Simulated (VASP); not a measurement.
# CaIr2 (Fd-3m) in VASP: notebook

The runs below take CaIr2 through single point, with r2SCAN.

Program: VASP 6.6.1. These are calculated values, not measurements. Logs are shortened: lines on timing, memory, paths and dates and some standing lists are left out, and cuts for length are marked.

## 1. The cell of the first run

It takes space group Fd-3m (No. 227, cubic). The conventional cell has a = 7.527 Å, b = 7.527 Å, c = 7.527 Å, α = 90.00°, β = 90.00°, γ = 90.00°. Ca (site symmetry -43m) has 12 Ir at 3.12 Å and 4 Ca at 3.26 Å within 4.1 Å. Within 3.5 Å of Ir (site symmetry -3m) lie 6 Ir at 2.66 Å and 6 Ca at 3.12 Å.

## 2. Single point, r2SCAN

Contents of POSCAR:

```
CaIr2
1.0
    0.0000000000      3.7635534880      3.7635534880
    3.7635534880      0.0000000000      3.7635534880
    3.7635534880      3.7635534880      0.0000000000
Ca Ir
2 4
Direct
    0.2500000000      0.2500000000      0.2500000000
    0.0000000000      0.0000000000      0.0000000000
    0.6250000000      0.6250000000      0.6250000000
    0.1250000000      0.6250000000      0.6250000000
    0.6250000000      0.1250000000      0.6250000000
    0.6250000000      0.6250000000      0.1250000000
```

Contents of INCAR.step1:

```
SYSTEM = CaIr2
ALGO = Normal ; EDIFF = 1E-4
ENCUT = 520 ; GGA = PE
ISMEAR = 0 ; LASPH = .TRUE.
LCHARG = .FALSE. ; LREAL = .FALSE.
LWAVE = .TRUE. ; NBANDS = 37
NELM = 100 ; PREC = Accurate
SIGMA = 0.1
```

Contents of INCAR.step2:

```
SYSTEM = CaIr2
ALGO = Normal ; EDIFF = 1E-6
ENCUT = 520 ; ISIF = 2
ISMEAR = 0 ; ISTART = 1
LASPH = .TRUE. ; LCHARG = .FALSE.
LMIXTAU = .TRUE. ; LREAL = .FALSE.
LWAVE = .FALSE. ; METAGGA = R2SCAN
NBANDS = 37 ; NELM = 100
PREC = Accurate ; SIGMA = 0.1
```

Contents of KPOINTS:

```
k-points
0
G
  8 8 8
  0 0 0
```

Potentials or basis: VASP PAW PBE potentials, release 64 (Ca_sv, Ir).

The run is started by

```console
$ cat potpaw_PBE.64/Ca_sv/POTCAR potpaw_PBE.64/Ir/POTCAR > POTCAR
$ cp INCAR.step1 INCAR
$ mpirun -np 1 vasp_std > vasp.out
$ cp INCAR.step2 INCAR
$ mpirun -np 1 vasp_std > vasp.out
```

OUTCAR:

```text
SYSTEM = CaIr2
   EDIFF = 1E-6
   ENCUT = 520
   ISIF = 2
   ISMEAR = 0
   ISTART = 1
   LASPH = .TRUE.
   LREAL = .FALSE.
   METAGGA = R2SCAN
   NELM = 100
   PREC = Accurate

 ion  position               nearest neighbor table
   1  0.250  0.250  0.250-   4 3.12   5 3.12   6 3.12   3 3.12   4 3.12   5 3.12   3 3.12   4 3.12
                             6 3.12   3 3.12   5 3.12   6 3.12
   2  0.000  0.000  0.000-   3 3.12   5 3.12   6 3.12   3 3.12   4 3.12   6 3.12   3 3.12   4 3.12
                             5 3.12   4 3.12   5 3.12   6 3.12
   3  0.625  0.625  0.625-   4 2.66   5 2.66   6 2.66   6 2.66   5 2.66   4 2.66   2 3.12   1 3.12
                             2 3.12   1 3.12   2 3.12   1 3.12
   4  0.125  0.625  0.625-   3 2.66   6 2.66   5 2.66   3 2.66   5 2.66   6 2.66   1 3.12   2 3.12
                             1 3.12   2 3.12   1 3.12   2 3.12
   5  0.625  0.125  0.625-   3 2.66   6 2.66   3 2.66   4 2.66   6 2.66   4 2.66   1 3.12   1 3.12
                             2 3.12   1 3.12   2 3.12   2 3.12
   6  0.625  0.625  0.125-   3 2.66   3 2.66   4 2.66   5 2.66   5 2.66   4 2.66   1 3.12   2 3.12
                             2 3.12   1 3.12   2 3.12   1 3.12

  LATTYP: Found a face centered cubic cell.
 ALAT       =     7.5271069760

  Lattice vectors:

 A1 = (   0.0000000000,   3.7635534880,   3.7635534880)
 A2 = (   3.7635534880,   0.0000000000,   3.7635534880)
 A3 = (   3.7635534880,   3.7635534880,   0.0000000000)

Analysis of symmetry for initial positions (statically):
=====================================================================
 Subroutine PRICEL returns:
 Original cell was already a primitive cell.

 Routine SETGRP: Setting up the symmetry group for a
 face centered cubic supercell.

 Subroutine GETGRP returns: Found 48 space group operations
 (whereof 24 operations were pure point group operations)
 out of a pool of 48 trial point group operations.

The static configuration has the point symmetry T_d .
 The point group associated with its full space group is O_h .

Analysis of symmetry for dynamics (positions and initial velocities):
=====================================================================
 Subroutine PRICEL returns:
 Original cell was already a primitive cell.

 Routine SETGRP: Setting up the symmetry group for a
 face centered cubic supercell.

 Subroutine GETGRP returns: Found 48 space group operations
 (whereof 24 operations were pure point group operations)
 out of a pool of 48 trial point group operations.

The dynamic configuration has the point symmetry T_d .
 The point group associated with its full space group is O_h .

 Subroutine INISYM returns: Found 48 space group operations
 (whereof 24 operations are pure point group operations),
 and found     1 'primitive' translations

----------------------------------------------------------------------------------------

                                     Primitive cell

  volume of cell :     106.6165

  direct lattice vectors                    reciprocal lattice vectors
     0.000000000  3.763553488  3.763553488    -0.132853167  0.132853167  0.132853167
     3.763553488  0.000000000  3.763553488     0.132853167 -0.132853167  0.132853167
     3.763553488  3.763553488  0.000000000     0.132853167  0.132853167 -0.132853167

  length of vectors
     5.322468385  5.322468385  5.322468385     0.230108435  0.230108435  0.230108435

  position of ions in fractional coordinates (direct lattice)
     0.250000000  0.250000000  0.250000000
     0.000000000  0.000000000  0.000000000
     0.625000000  0.625000000  0.625000000
     0.125000000  0.625000000  0.625000000
     0.625000000  0.125000000  0.625000000
     0.625000000  0.625000000  0.125000000

  ion indices of the primitive-cell ions
   primitive index   ion index
                 1           1
                 2           2
                 3           3
                 4           4
                 5           5
                 6           6

----------------------------------------------------------------------------------------

 KPOINTS: k-points

Automatic generation of k-mesh.
 Grid dimensions read from file:
 generate k-points for:    8    8    8

 Generating k-lattice:

  Cartesian coordinates                     Fractional coordinates (reciprocal lattice)
    -0.016606646  0.016606646  0.016606646     0.125000000  0.000000000  0.000000000
     0.016606646 -0.016606646  0.016606646     0.000000000  0.125000000  0.000000000
     0.016606646  0.016606646 -0.016606646     0.000000000  0.000000000  0.125000000

  Length of vectors
     0.028763554  0.028763554  0.028763554

  Shift w.r.t. Gamma in fractional coordinates (k-lattice)
     0.000000000  0.000000000  0.000000000

 Subroutine IBZKPT returns following result:
 ===========================================

 Found     29 irreducible k-points:

 Following reciprocal coordinates:
            Coordinates               Weight
  0.000000  0.000000  0.000000      1.000000
  0.125000  0.000000  0.000000      8.000000
  0.250000  0.000000  0.000000      8.000000
  0.375000  0.000000  0.000000      8.000000
  0.500000  0.000000  0.000000      4.000000
  0.125000  0.125000  0.000000      6.000000
[... 16 lines left out ...]
  0.500000  0.250000  0.125000     48.000000
 -0.375000  0.250000  0.125000     24.000000
 [... further k-points ...]
   k-points           NKPTS =     29   k-points in BZ     NKDIM =     29   number of bands    NBANDS=     37
   number of dos      NEDOS =    301   number of ions     NIONS =      6
   total plane-waves  NPLWV =  64000
   dimension x,y,z NGX =    40 NGY =   40 NGZ =   40
   dimension x,y,z NGXF=    80 NGYF=   80 NGZF=   80
   ions per type =               2   4
   NGX,Y,Z   is equivalent  to a cutoff of  12.49, 12.49, 12.49 a.u.
   NGXF,Y,Z  is equivalent  to a cutoff of  24.99, 24.99, 24.99 a.u.
 SYSTEM =  CaIr2
   PREC   = accura    normal or accurate (medium, high low for compatibility)
   ISTART =      1    job   : 0-new  1-cont  2-samecut
   ICHARG =      0    charge: 1-file 2-atom 10-const
   ISPIN  =      1    spin polarized calculation?
   LNONCOLLINEAR =      F non collinear calculations
   LSORBIT =      F    spin-orbit coupling
   LASPH  =      T    aspherical Exc in radial PAW
   ENCUT  =  520.0 eV  38.22 Ry    6.18 a.u.   9.90  9.90  9.90*2*pi/ulx,y,z
   NELM   =    100;   NELMIN=  2; NELMDL=  0     # of ELM steps
   EDIFF  = 0.1E-05   stopping-criterion for ELM
   LREAL  =      F    real-space projection
   EDIFFG = 0.1E-04   stopping-criterion for IOM
   NSW    =      0    number of steps for IOM
   IBRION =     -1    ionic relax: 0-MD 1-quasi-New 2-CG
   NFREE  =      0    steps in history (QN), initial steepest desc. (CG)
   ISIF   =      2    stress and relaxation
   ISYM   =      2    0-nonsym 1-usesym 2-fastsym
   POTIM  = 0.5000    time-step for ionic-motion
   TEBEG  =    0.0;   TEEND  =   0.0 temperature during run
   PSTRESS=    0.0 pullay stress
   NELECT =      56.0000    total number of electrons
   NUPDOWN=      -1.0000    fix difference up-down
   EMIN   =  10.00;   EMAX   =-10.00  energy-range for DOS
   EFERMI =   0.00;   METHOD = LEGACY
   ISMEAR =     0;   SIGMA  =   0.10  broadening in eV -4-tet -1-fermi 0-gaus
   EFERMI_NEDOS =   21; number of points for ismear=-14 and -15
   IALGO  =     38    algorithm
   IMIX   =      4    mixing-type and parameters
     AMIX     =   0.40;   BMIX     =  1.00
     AMIX_MAG =   1.60;   BMIX_MAG =  1.00
  volume/ion in A,a.u.               =      17.77       119.91
  Fermi-wavevector in a.u.,A,eV,Ry     =   1.320878  2.496098 23.738344  1.744719
  Thomas-Fermi vector in A             =   2.450672
   LORBIT       =      0    0 simple, 1 ext, 2 COOP (PROOUT), +10 PAW based schemes
   METAGGA = R2SCAN    functional components
   LHFCALC =     F    Hartree Fock is set to
   AEXX    =    0.0000 exact exchange contribution
   IVDW    =     0    specifies the selected vdW correction
   LEPSILON=     F    determine dielectric tensor
   LRPA    =     F    only Hartree local field effects (RPA)
 non-spin polarized calculation
 Gauss-broadening in eV      SIGMA  =   0.10
  energy-cutoff  :      520.00
  volume of cell :      106.62
 maximum number of plane-waves:      2884
   NGX = 19   NGY = 19   NGZ = 19

 number of electron      56.0000000 magnetization

 Free energy of the ion-electron system (eV)
  ---------------------------------------------------
  ext. energy  EPLUGINS =         0.00000000
  ---------------------------------------------------
  free energy    TOTEN  =      -226.74190711 eV

  energy without entropy =     -226.71490335  energy(sigma->0) =     -226.72840523

 E-fermi :   6.4458     XC(G=0): -12.8684

 val. band max:        6.4314599409   @ k =   0.5000   0.0000   0.0000
 cond. band min:       6.4571635100   @ k =  -0.3750   0.2500   0.1250
 fundamental gap:      0.0257035692
 Fermi energy:         6.4457599813

 k-point     1 :       0.0000    0.0000    0.0000
  band No.  band energies     occupation
      1     -35.1323      2.00000
      2     -35.0403      2.00000
      3     -15.4294      2.00000
      4     -15.4294      2.00000
      5     -15.4293      2.00000
      6     -15.1994      2.00000
[... 29 lines left out ...]
     36      11.0456      0.00000
     37      11.0456      0.00000

 k-point     2 :       0.1250    0.0000    0.0000
  band No.  band energies     occupation
      1     -35.1295      2.00000
      2     -35.0429      2.00000
      3     -15.4323      2.00000
      4     -15.4323      2.00000
      5     -15.4273      2.00000
      6     -15.2044      2.00000
[... 29 lines left out ...]
     36      10.9383      0.00000
     37      10.9384      0.00000

 k-point     3 :       0.2500    0.0000    0.0000
  band No.  band energies     occupation
      1     -35.1222      2.00000
      2     -35.0500      2.00000
      3     -15.4391      2.00000
      4     -15.4390      2.00000
      5     -15.4288      2.00000
      6     -15.2095      2.00000
[... 29 lines left out ...]
     36      10.7234      0.00000
     37      10.7234      0.00000

 k-point     4 :       0.3750    0.0000    0.0000
  band No.  band energies     occupation
      1     -35.1130      2.00000
      2     -35.0588      2.00000
      3     -15.4452      2.00000
      4     -15.4452      2.00000
      5     -15.4394      2.00000
      6     -15.2047      2.00000
[... 29 lines left out ...]
     36      10.6423      0.00000
     37      10.6423      0.00000
[... 683 lines left out ...]
      1     -35.1157      2.00000
      2     -35.0563      2.00000
      3     -15.4651      2.00000
      4     -15.4501      2.00000
      5     -15.3936      2.00000
      6     -15.2411      2.00000
[... 29 lines left out ...]
     36      10.5773      0.00000
     37      10.6484      0.00000

 k-point    23 :       0.5000    0.2500    0.1250
  band No.  band energies     occupation
      1     -35.1067      2.00000
      2     -35.0650      2.00000
      3     -15.4816      2.00000
      4     -15.4570      2.00000
      5     -15.3834      2.00000
      6     -15.2502      2.00000
[... 29 lines left out ...]
     36      10.5811      0.00000
     37      10.8884      0.00000

 k-point    24 :      -0.3750    0.2500    0.1250
  band No.  band energies     occupation
      1     -35.1017      2.00000
      2     -35.0700      2.00000
      3     -15.4884      2.00000
      4     -15.4601      2.00000
      5     -15.3808      2.00000
      6     -15.2519      2.00000
[... 29 lines left out ...]
     36      10.6557      0.00000
     37      11.4301      0.00000

 [... further k-points ...]

------------------------ aborting loop because EDIFF is reached ----------------------------------------

  FORCE on cell =-STRESS in cart. coord.  units (eV):
  Direction    XX          YY          ZZ          XY          YZ          ZX
  --------------------------------------------------------------------------------------
  -------------------------------------------------------------------------------------
  Total        0.6952598      0.6952598      0.6952598      0.0000000     -0.0000000      0.0000000
  in kB       10.4480068     10.4480068     10.4480068      0.0000000     -0.0000000      0.0000000
  external PRESSURE =      10.4480068 kB  Pullay stress =       0.0000000 kB

 VOLUME and BASIS-vectors are now :
 -----------------------------------------------------------------------------
  energy-cutoff  :      520.00
  volume of cell :      106.62
      direct lattice vectors                 reciprocal lattice vectors
     0.000000000  3.763553488  3.763553488    -0.132853167  0.132853167  0.132853167
     3.763553488  0.000000000  3.763553488     0.132853167 -0.132853167  0.132853167
     3.763553488  3.763553488  0.000000000     0.132853167  0.132853167 -0.132853167

 POSITION                                       TOTAL-FORCE (eV/Angst)
 -----------------------------------------------------------------------------------
      1.88178      1.88178      1.88178         0.000000      0.000000      0.000000
      0.00000      0.00000      0.00000        -0.000000     -0.000000     -0.000000
      4.70444      4.70444      4.70444        -0.000000      0.000000     -0.000000
      4.70444      2.82267      2.82267        -0.000000      0.000000     -0.000000
      2.82267      4.70444      2.82267        -0.000000      0.000000     -0.000000
      2.82267      2.82267      4.70444        -0.000000      0.000000     -0.000000
 -----------------------------------------------------------------------------------
    total drift:                                0.000000      0.000000      0.000000

  FREE ENERGIE OF THE ION-ELECTRON SYSTEM (eV)
  ---------------------------------------------------
  free  energy   TOTEN  =      -226.7419071096 eV

  energy  without entropy=     -226.7149033532  energy(sigma->0) =     -226.72840523
```

It took 3.7 min on 1 thread of AMD EPYC 9R45 (Zen 5), shared host; peak memory 0.28 GiB.

Results:

- Free energy: -226.7419 eV
- Pressure: 1.0 GPa
- Band gap on the k mesh: zero (bands 28 and 29 overlap by 1.29 eV)

Caveat: the PAW data sets were made with another functional, which shifts forces and pressure a little; spin-orbit coupling is left out, which moves the levels of the heavy elements.

## 3. Single point, r2SCAN

POSCAR is that of step 2.

Contents of INCAR.step1:

```
PREC = Accurate
ENCUT = 520
ISMEAR = 0
SIGMA = 0.1
LREAL = F
LASPH = T
NELM = 100
NBANDS = 37
GGA = PE
ALGO = Normal
EDIFF = 1E-4
LWAVE = T
LCHARG = F
```

Contents of INCAR.step2:

```
PREC = Accurate
ENCUT = 520
EDIFF = 1E-6
ISMEAR = 0
SIGMA = 0.1
LREAL = F
LASPH = T
NELM = 100
ALGO = Normal
ISIF = 2
LWAVE = F
LCHARG = F
METAGGA = R2SCAN
LMIXTAU = T
NBANDS = 37
ISTART = 1
```

Contents of KPOINTS:

```
regular mesh
0
Gamma
  8 8 8
```

Potentials or basis: VASP PAW PBE potentials, release 64 (Ca_sv, Ir).

The run is started by

```console
$ cat potpaw_PBE.64/Ca_sv/POTCAR potpaw_PBE.64/Ir/POTCAR > POTCAR
$ cp INCAR.step1 INCAR
$ mpirun -np 1 vasp_std > vasp.out
$ cp INCAR.step2 INCAR
$ mpirun -np 1 vasp_std > vasp.out
```

OUTCAR:

```text
PREC = Accurate
   ENCUT = 520
   EDIFF = 1E-6
   ISMEAR = 0
   LREAL = F
   LASPH = T
   NELM = 100
   ISIF = 2
   METAGGA = R2SCAN
   ISTART = 1

 ion  position               nearest neighbor table
   1  0.250  0.250  0.250-   4 3.12   5 3.12   6 3.12   3 3.12   4 3.12   5 3.12   3 3.12   4 3.12
                             6 3.12   3 3.12   5 3.12   6 3.12
   2  0.000  0.000  0.000-   3 3.12   5 3.12   6 3.12   3 3.12   4 3.12   6 3.12   3 3.12   4 3.12
                             5 3.12   4 3.12   5 3.12   6 3.12
   3  0.625  0.625  0.625-   4 2.66   5 2.66   6 2.66   6 2.66   5 2.66   4 2.66   2 3.12   1 3.12
                             2 3.12   1 3.12   2 3.12   1 3.12
   4  0.125  0.625  0.625-   3 2.66   6 2.66   5 2.66   3 2.66   5 2.66   6 2.66   1 3.12   2 3.12
[... 1174 lines left out ...]
  Total        0.6952598      0.6952598      0.6952598      0.0000000     -0.0000000      0.0000000
  in kB       10.4480068     10.4480068     10.4480068      0.0000000     -0.0000000      0.0000000
  external PRESSURE =      10.4480068 kB  Pullay stress =       0.0000000 kB

 VOLUME and BASIS-vectors are now :
 -----------------------------------------------------------------------------
  energy-cutoff  :      520.00
  volume of cell :      106.62
      direct lattice vectors                 reciprocal lattice vectors
     0.000000000  3.763553488  3.763553488    -0.132853167  0.132853167  0.132853167
     3.763553488  0.000000000  3.763553488     0.132853167 -0.132853167  0.132853167
     3.763553488  3.763553488  0.000000000     0.132853167  0.132853167 -0.132853167

 POSITION                                       TOTAL-FORCE (eV/Angst)
 -----------------------------------------------------------------------------------
      1.88178      1.88178      1.88178         0.000000      0.000000      0.000000
      0.00000      0.00000      0.00000        -0.000000     -0.000000     -0.000000
      4.70444      4.70444      4.70444        -0.000000      0.000000     -0.000000
      4.70444      2.82267      2.82267        -0.000000      0.000000     -0.000000
      2.82267      4.70444      2.82267        -0.000000      0.000000     -0.000000
      2.82267      2.82267      4.70444        -0.000000      0.000000     -0.000000
 -----------------------------------------------------------------------------------
    total drift:                                0.000000      0.000000      0.000000

  FREE ENERGIE OF THE ION-ELECTRON SYSTEM (eV)
  ---------------------------------------------------
  free  energy   TOTEN  =      -226.7419071096 eV

  energy  without entropy=     -226.7149033532  energy(sigma->0) =     -226.72840523
```

OUTCAR.step1:

```text
PREC = Accurate
   ENCUT = 520
   ISMEAR = 0
   LREAL = F
[... 1204 lines left out ...]
      4.70444      4.70444      4.70444        -0.000000      0.000000      0.000000
      4.70444      2.82267      2.82267        -0.000000      0.000000     -0.000000
      2.82267      4.70444      2.82267        -0.000000      0.000000     -0.000000
      2.82267      2.82267      4.70444        -0.000000      0.000000      0.000000
 -----------------------------------------------------------------------------------
    total drift:                                0.000000      0.000000      0.000000

  FREE ENERGIE OF THE ION-ELECTRON SYSTEM (eV)
  ---------------------------------------------------
  free  energy   TOTEN  =       -41.9862909438 eV

  energy  without entropy=      -41.9571411207  energy(sigma->0) =      -41.97171603
```

Run time: 4.3 min. Hardware: 1 thread of AMD EPYC 9R45 (Zen 5), shared host; peak memory 0.28 GiB.

Results:

| Quantity | Value |
| --- | --- |
| Free energy | -226.7419 eV |
| Pressure | 1.0 GPa |
| Band gap on the k mesh | zero (bands 28 and 29 overlap by 1.29 eV) |

Levels at points of the mesh, in eV from the Fermi level:
```tsv
k point	band 25	band 26	band 27	band 28	band 29	band 30	band 31	band 32
(0.00, 0.00, 0.00)	-0.19	-0.19	1.09	1.09	1.09	1.25	1.25	1.41
(0.50, 0.00, 0.00)	-0.49	-0.49	-0.44	-0.01	-0.01	1.95	2.59	2.59
(0.50, 0.50, 0.00)	-1.96	-1.96	-0.38	-0.38	-0.18	-0.18	1.91	1.91
```

Caveat: the PAW data sets were made with another functional, which shifts forces and pressure a little; spin-orbit coupling is left out, which moves the levels of the heavy elements.

(Part 1 of 2 ends here.)

The gap in the log of VASP goes by the Fermi energy; the results here count the filled bands.